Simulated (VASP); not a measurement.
# MgAu (Pm-3m) in VASP: a series of runs, part 2 of 2

VASP 6.6.1.

### Step 3. Relaxation of the atoms, r2SCAN

This run uses another cell than the first one, of 17.86 Å³/atom.

Contents of POSCAR:

```
MgAu
1.0
    3.2932833500      0.0000000000      0.0000000000
    0.0000000000      3.2932833500      0.0000000000
    0.0000000000      0.0000000000      3.2932833500
Mg Au
1 1
Direct
    0.5000000000      0.5000000000      0.5000000000
    0.0000000000      0.0000000000      0.0000000000
```

Contents of INCAR.step1:

```
SYSTEM = MgAu
PREC     = Accurate       ! precision mode
ENCUT    = 580            ! plane-wave cutoff, eV
ISMEAR   = -1             ! smearing method
SIGMA    = 0.1            ! smearing width, eV
LREAL    = .False.        ! projectors in reciprocal space
LASPH    = .True.         ! aspherical terms in the spheres
NELM     = 120            ! most SCF steps
GGA      = PE             ! functional
ALGO     = Normal         ! electronic algorithm
EDIFF    = 1E-5           ! SCF threshold, eV
LWAVE    = .True.         ! write WAVECAR
LCHARG   = .False.        ! write CHGCAR
GGA_COMPAT= .False.      
IBRION   = 2              ! ionic algorithm
EDIFFG   = -0.01          ! ionic threshold
NELMIN   = 4            
NSW      = 100            ! ionic steps
```

Contents of INCAR.step2:

```
SYSTEM = MgAu
PREC     = Accurate       ! precision mode
ENCUT    = 580            ! plane-wave cutoff, eV
EDIFF    = 1E-7           ! SCF threshold, eV
ISMEAR   = -1             ! smearing method
SIGMA    = 0.1            ! smearing width, eV
LREAL    = .False.        ! projectors in reciprocal space
LASPH    = .True.         ! aspherical terms in the spheres
NELM     = 120            ! most SCF steps
ALGO     = Normal         ! electronic algorithm
ISIF     = 2              ! what is computed and relaxed
LWAVE    = .False.        ! write WAVECAR
LCHARG   = .False.        ! write CHGCAR
METAGGA  = R2SCAN         ! meta-GGA
LMIXTAU  = .True.       
IBRION   = 2              ! ionic algorithm
NSW      = 50             ! ionic steps
EDIFFG   = -0.01          ! ionic threshold
ISTART   = 1            
GGA_COMPAT= .False.      
NELMIN   = 4
```

Contents of KPOINTS:

```
Automatic mesh
0
Gamma
  10 10 10
  0 0 0
```

Potentials or basis: VASP PAW PBE potentials, release 64 (Mg, Au).

The run is started by

```console
$ cat potpaw_PBE.64/Mg/POTCAR potpaw_PBE.64/Au/POTCAR > POTCAR
$ cp INCAR.step1 INCAR
$ mpirun -np 1 vasp_std > vasp.out
$ cp INCAR.step2 INCAR
$ mpirun -np 1 vasp_std > vasp.out
```

OUTCAR:

```text
SYSTEM = MgAu
   PREC = Accurate
   ENCUT = 580
   EDIFF = 1E-7
   ISMEAR = -1
   LREAL = .False.
   LASPH = .True.
   NELM = 120
   ISIF = 2
   METAGGA = R2SCAN
   IBRION = 2
   NSW = 50
   EDIFFG = -0.01
   ISTART = 1
   NELMIN = 4

 ion  position               nearest neighbor table
   1  0.500  0.500  0.500-   2 2.85   2 2.85   2 2.85   2 2.85   2 2.85   2 2.85   2 2.85   2 2.85

   2  0.000  0.000  0.000-   1 2.85   1 2.85   1 2.85   1 2.85   1 2.85   1 2.85   1 2.85   1 2.85

  LATTYP: Found a simple cubic cell.
 ALAT       =     3.2932833500

  Lattice vectors:

 A1 = (   3.2932833500,   0.0000000000,   0.0000000000)
 A2 = (   0.0000000000,   3.2932833500,   0.0000000000)
 A3 = (   0.0000000000,   0.0000000000,   3.2932833500)

Analysis of symmetry for initial positions (statically):
=====================================================================
 Subroutine PRICEL returns:
 Original cell was already a primitive cell.

 Routine SETGRP: Setting up the symmetry group for a
 simple cubic supercell.

 Subroutine GETGRP returns: Found 48 space group operations
 (whereof 48 operations were pure point group operations)
 out of a pool of 48 trial point group operations.

The static configuration has the point symmetry O_h .

Analysis of symmetry for dynamics (positions and initial velocities):
=====================================================================
 Subroutine PRICEL returns:
 Original cell was already a primitive cell.

 Routine SETGRP: Setting up the symmetry group for a
 simple cubic supercell.

 Subroutine GETGRP returns: Found 48 space group operations
 (whereof 48 operations were pure point group operations)
 out of a pool of 48 trial point group operations.

The dynamic configuration has the point symmetry O_h .

 Subroutine INISYM returns: Found 48 space group operations
 (whereof 48 operations are pure point group operations),
 and found     1 'primitive' translations

----------------------------------------------------------------------------------------

                                     Primitive cell

  volume of cell :      35.7180

  direct lattice vectors                    reciprocal lattice vectors
     3.293283350  0.000000000  0.000000000     0.303648333  0.000000000  0.000000000
     0.000000000  3.293283350  0.000000000     0.000000000  0.303648333  0.000000000
     0.000000000  0.000000000  3.293283350     0.000000000  0.000000000  0.303648333

  length of vectors
     3.293283350  3.293283350  3.293283350     0.303648333  0.303648333  0.303648333

  position of ions in fractional coordinates (direct lattice)
     0.500000000  0.500000000  0.500000000
     0.000000000  0.000000000  0.000000000

  ion indices of the primitive-cell ions
   primitive index   ion index
                 1           1
                 2           2

----------------------------------------------------------------------------------------

 KPOINTS: Automatic mesh

Automatic generation of k-mesh.
 Grid dimensions read from file:
[... 25 lines left out ...]
  0.300000  0.000000  0.000000      6.000000
  0.400000  0.000000  0.000000      6.000000
  0.500000  0.000000  0.000000      3.000000
[... 16 lines left out ...]
  0.200000  0.100000  0.100000     24.000000
  0.300000  0.100000  0.100000     24.000000
 [... further k-points ...]
   k-points           NKPTS =     56   k-points in BZ     NKDIM =     56   number of bands    NBANDS=     10
   number of dos      NEDOS =    301   number of ions     NIONS =      2
   total plane-waves  NPLWV =  21952
   dimension x,y,z NGX =    28 NGY =   28 NGZ =   28
   dimension x,y,z NGXF=    56 NGYF=   56 NGZF=   56
   ions per type =               1   1
   NGX,Y,Z   is equivalent  to a cutoff of  14.13, 14.13, 14.13 a.u.
   NGXF,Y,Z  is equivalent  to a cutoff of  28.27, 28.27, 28.27 a.u.
 SYSTEM =  MgAu
   PREC   = accura    normal or accurate (medium, high low for compatibility)
   ISTART =      1    job   : 0-new  1-cont  2-samecut
   ICHARG =      0    charge: 1-file 2-atom 10-const
   ISPIN  =      1    spin polarized calculation?
   LNONCOLLINEAR =      F non collinear calculations
   LSORBIT =      F    spin-orbit coupling
   LASPH  =      T    aspherical Exc in radial PAW
   ENCUT  =  580.0 eV  42.63 Ry    6.53 a.u.   6.47  6.47  6.47*2*pi/ulx,y,z
   NELM   =    120;   NELMIN=  4; NELMDL=  0     # of ELM steps
   EDIFF  = 0.1E-06   stopping-criterion for ELM
   LREAL  =      F    real-space projection
   EDIFFG = -.1E-01   stopping-criterion for IOM
   NSW    =     50    number of steps for IOM
   IBRION =      2    ionic relax: 0-MD 1-quasi-New 2-CG
   NFREE  =      1    steps in history (QN), initial steepest desc. (CG)
   ISIF   =      2    stress and relaxation
   ISYM   =      2    0-nonsym 1-usesym 2-fastsym
   POTIM  = 0.5000    time-step for ionic-motion
   TEBEG  =    0.0;   TEEND  =   0.0 temperature during run
   PSTRESS=    0.0 pullay stress
   NELECT =      13.0000    total number of electrons
   NUPDOWN=      -1.0000    fix difference up-down
   EMIN   =  10.00;   EMAX   =-10.00  energy-range for DOS
   EFERMI =   0.00;   METHOD = LEGACY
   ISMEAR =    -1;   SIGMA  =   0.10  broadening in eV -4-tet -1-fermi 0-gaus
   EFERMI_NEDOS =   21; number of points for ismear=-14 and -15
   IALGO  =     38    algorithm
   IMIX   =      4    mixing-type and parameters
     AMIX     =   0.40;   BMIX     =  1.00
     AMIX_MAG =   1.60;   BMIX_MAG =  1.00
  volume/ion in A,a.u.               =      17.86       120.52
  Fermi-wavevector in a.u.,A,eV,Ry     =   1.168854  2.208813 18.588540  1.366219
  Thomas-Fermi vector in A             =   2.305335
   LORBIT       =      0    0 simple, 1 ext, 2 COOP (PROOUT), +10 PAW based schemes
   METAGGA = R2SCAN    functional components
   LHFCALC =     F    Hartree Fock is set to
   AEXX    =    0.0000 exact exchange contribution
   IVDW    =     0    specifies the selected vdW correction
   LEPSILON=     F    determine dielectric tensor
   LRPA    =     F    only Hartree local field effects (RPA)
 conjugate gradient relaxation of ions
 non-spin polarized calculation
  energy-cutoff  :      580.00
  volume of cell :       35.72
 maximum number of plane-waves:      1153
 NGX is ok and might be reduce to    28
   NGX = 13   NGY = 13   NGZ = 13

 number of electron      13.0000000 magnetization

 Free energy of the ion-electron system (eV)
  ---------------------------------------------------
  ext. energy  EPLUGINS =         0.00000000
  ---------------------------------------------------
  free energy    TOTEN  =       -56.00448740 eV

  energy without entropy =      -55.99144354  energy(sigma->0) =      -55.99796547

 E-fermi :   6.4478     XC(G=0): -11.6733

 val. band max:        6.4259482244   @ k =   0.5000   0.5000   0.3000
 cond. band min:       6.5352301294   @ k =   0.3000   0.0000   0.0000
 fundamental gap:      0.1092819050
 Fermi energy:         6.4478096036

 k-point     1 :       0.0000    0.0000    0.0000
  band No.  band energies     occupation
      1      -2.9053      2.00000
      2       0.5049      2.00000
      3       0.5049      2.00000
      4       2.2472      2.00000
      5       2.2472      2.00000
      6       2.2472      2.00000
      7      12.1348      0.00000
      8      12.1348      0.00000
      9      12.1348      0.00000
     10      15.7140      0.00000
[... 287 lines left out ...]
 k-point    24 :       0.3000    0.1000    0.1000
  band No.  band energies     occupation
      1      -1.2684      2.00000
      2       0.8143      2.00000
      3       1.1370      2.00000
      4       1.6793      2.00000
      5       1.8077      2.00000
      6       2.1561      2.00000
      7       6.8890      0.02397
      8      12.4961      0.00000
      9      12.5334      0.00000
     10      15.9398      0.00000

 [... further k-points ...]

------------------------ aborting loop because EDIFF is reached ----------------------------------------

  FORCE on cell =-STRESS in cart. coord.  units (eV):
  Direction    XX          YY          ZZ          XY          YZ          ZX
  --------------------------------------------------------------------------------------
  -------------------------------------------------------------------------------------
  Total       -0.5019745     -0.5019745     -0.5019745     -0.0000000     -0.0000000     -0.0000000
  in kB      -22.5167091    -22.5167091    -22.5167091     -0.0000000     -0.0000000     -0.0000000
  external PRESSURE =     -22.5167091 kB  Pullay stress =       0.0000000 kB

 VOLUME and BASIS-vectors are now :
 -----------------------------------------------------------------------------
  energy-cutoff  :      580.00
  volume of cell :       35.72
      direct lattice vectors                 reciprocal lattice vectors
     3.293283350  0.000000000  0.000000000     0.303648333  0.000000000  0.000000000
     0.000000000  3.293283350  0.000000000     0.000000000  0.303648333  0.000000000
     0.000000000  0.000000000  3.293283350     0.000000000  0.000000000  0.303648333

 POSITION                                       TOTAL-FORCE (eV/Angst)
 -----------------------------------------------------------------------------------
      1.64664      1.64664      1.64664         0.000000      0.000000      0.000000
      0.00000      0.00000      0.00000         0.000000      0.000000      0.000000
 -----------------------------------------------------------------------------------
    total drift:                               -0.000000     -0.000000     -0.000000

  FREE ENERGIE OF THE ION-ELECTRON SYSTEM (eV)
  ---------------------------------------------------
  free  energy   TOTEN  =       -56.0044873990 eV

  energy  without entropy=      -55.9914435379  energy(sigma->0) =      -55.99796547

 reached required accuracy - stopping structural energy minimisation
```

Run time: 40 s. Hardware: 1 thread of Intel Xeon 6975P-C (Granite Rapids), shared host; peak memory 0.18 GiB.

What came out:

```yaml
Free_energy: -56.0045 eV
Pressure_after_relaxing: -2.3 GPa
Band_gap_on_the_k_mesh: zero (an odd number of electrons rules out a gap without spin polarisation)
```

Final structure:
```
CELL_PARAMETERS angstrom
3.29328 0.00000 0.00000
0.00000 3.29328 0.00000
0.00000 0.00000 3.29328
ATOMIC_POSITIONS crystal
Mg 0.50000 0.50000 0.50000
Au 0.00000 0.00000 0.00000
```

Levels at points of the mesh, in eV from the Fermi level:
```
           k point  band 2  band 3  band 4  band 5  band 6  band 7  band 8  band 9  band 10
(0.00, 0.00, 0.00)   -5.94   -5.94   -4.20   -4.20   -4.20    5.69    5.69    5.69     9.27
(0.50, 0.00, 0.00)   -5.66   -4.90   -4.90   -4.27   -4.11   -2.70    7.94    8.88     8.88
(0.50, 0.50, 0.00)   -5.80   -4.79   -4.79   -3.48   -1.33   -1.33   -0.68    4.26    12.23
(0.50, 0.50, 0.50)   -6.07   -6.07   -3.44   -3.44    2.08    2.08    2.08    2.55     5.50
```

Caveat: the relaxation stopped at its first step, so nothing moved; the PAW data sets were made with another functional, which shifts forces and pressure a little; spin-orbit coupling is left out, which moves the levels of the heavy elements.

The gap in the log of VASP goes by the Fermi energy; the results here count the filled bands.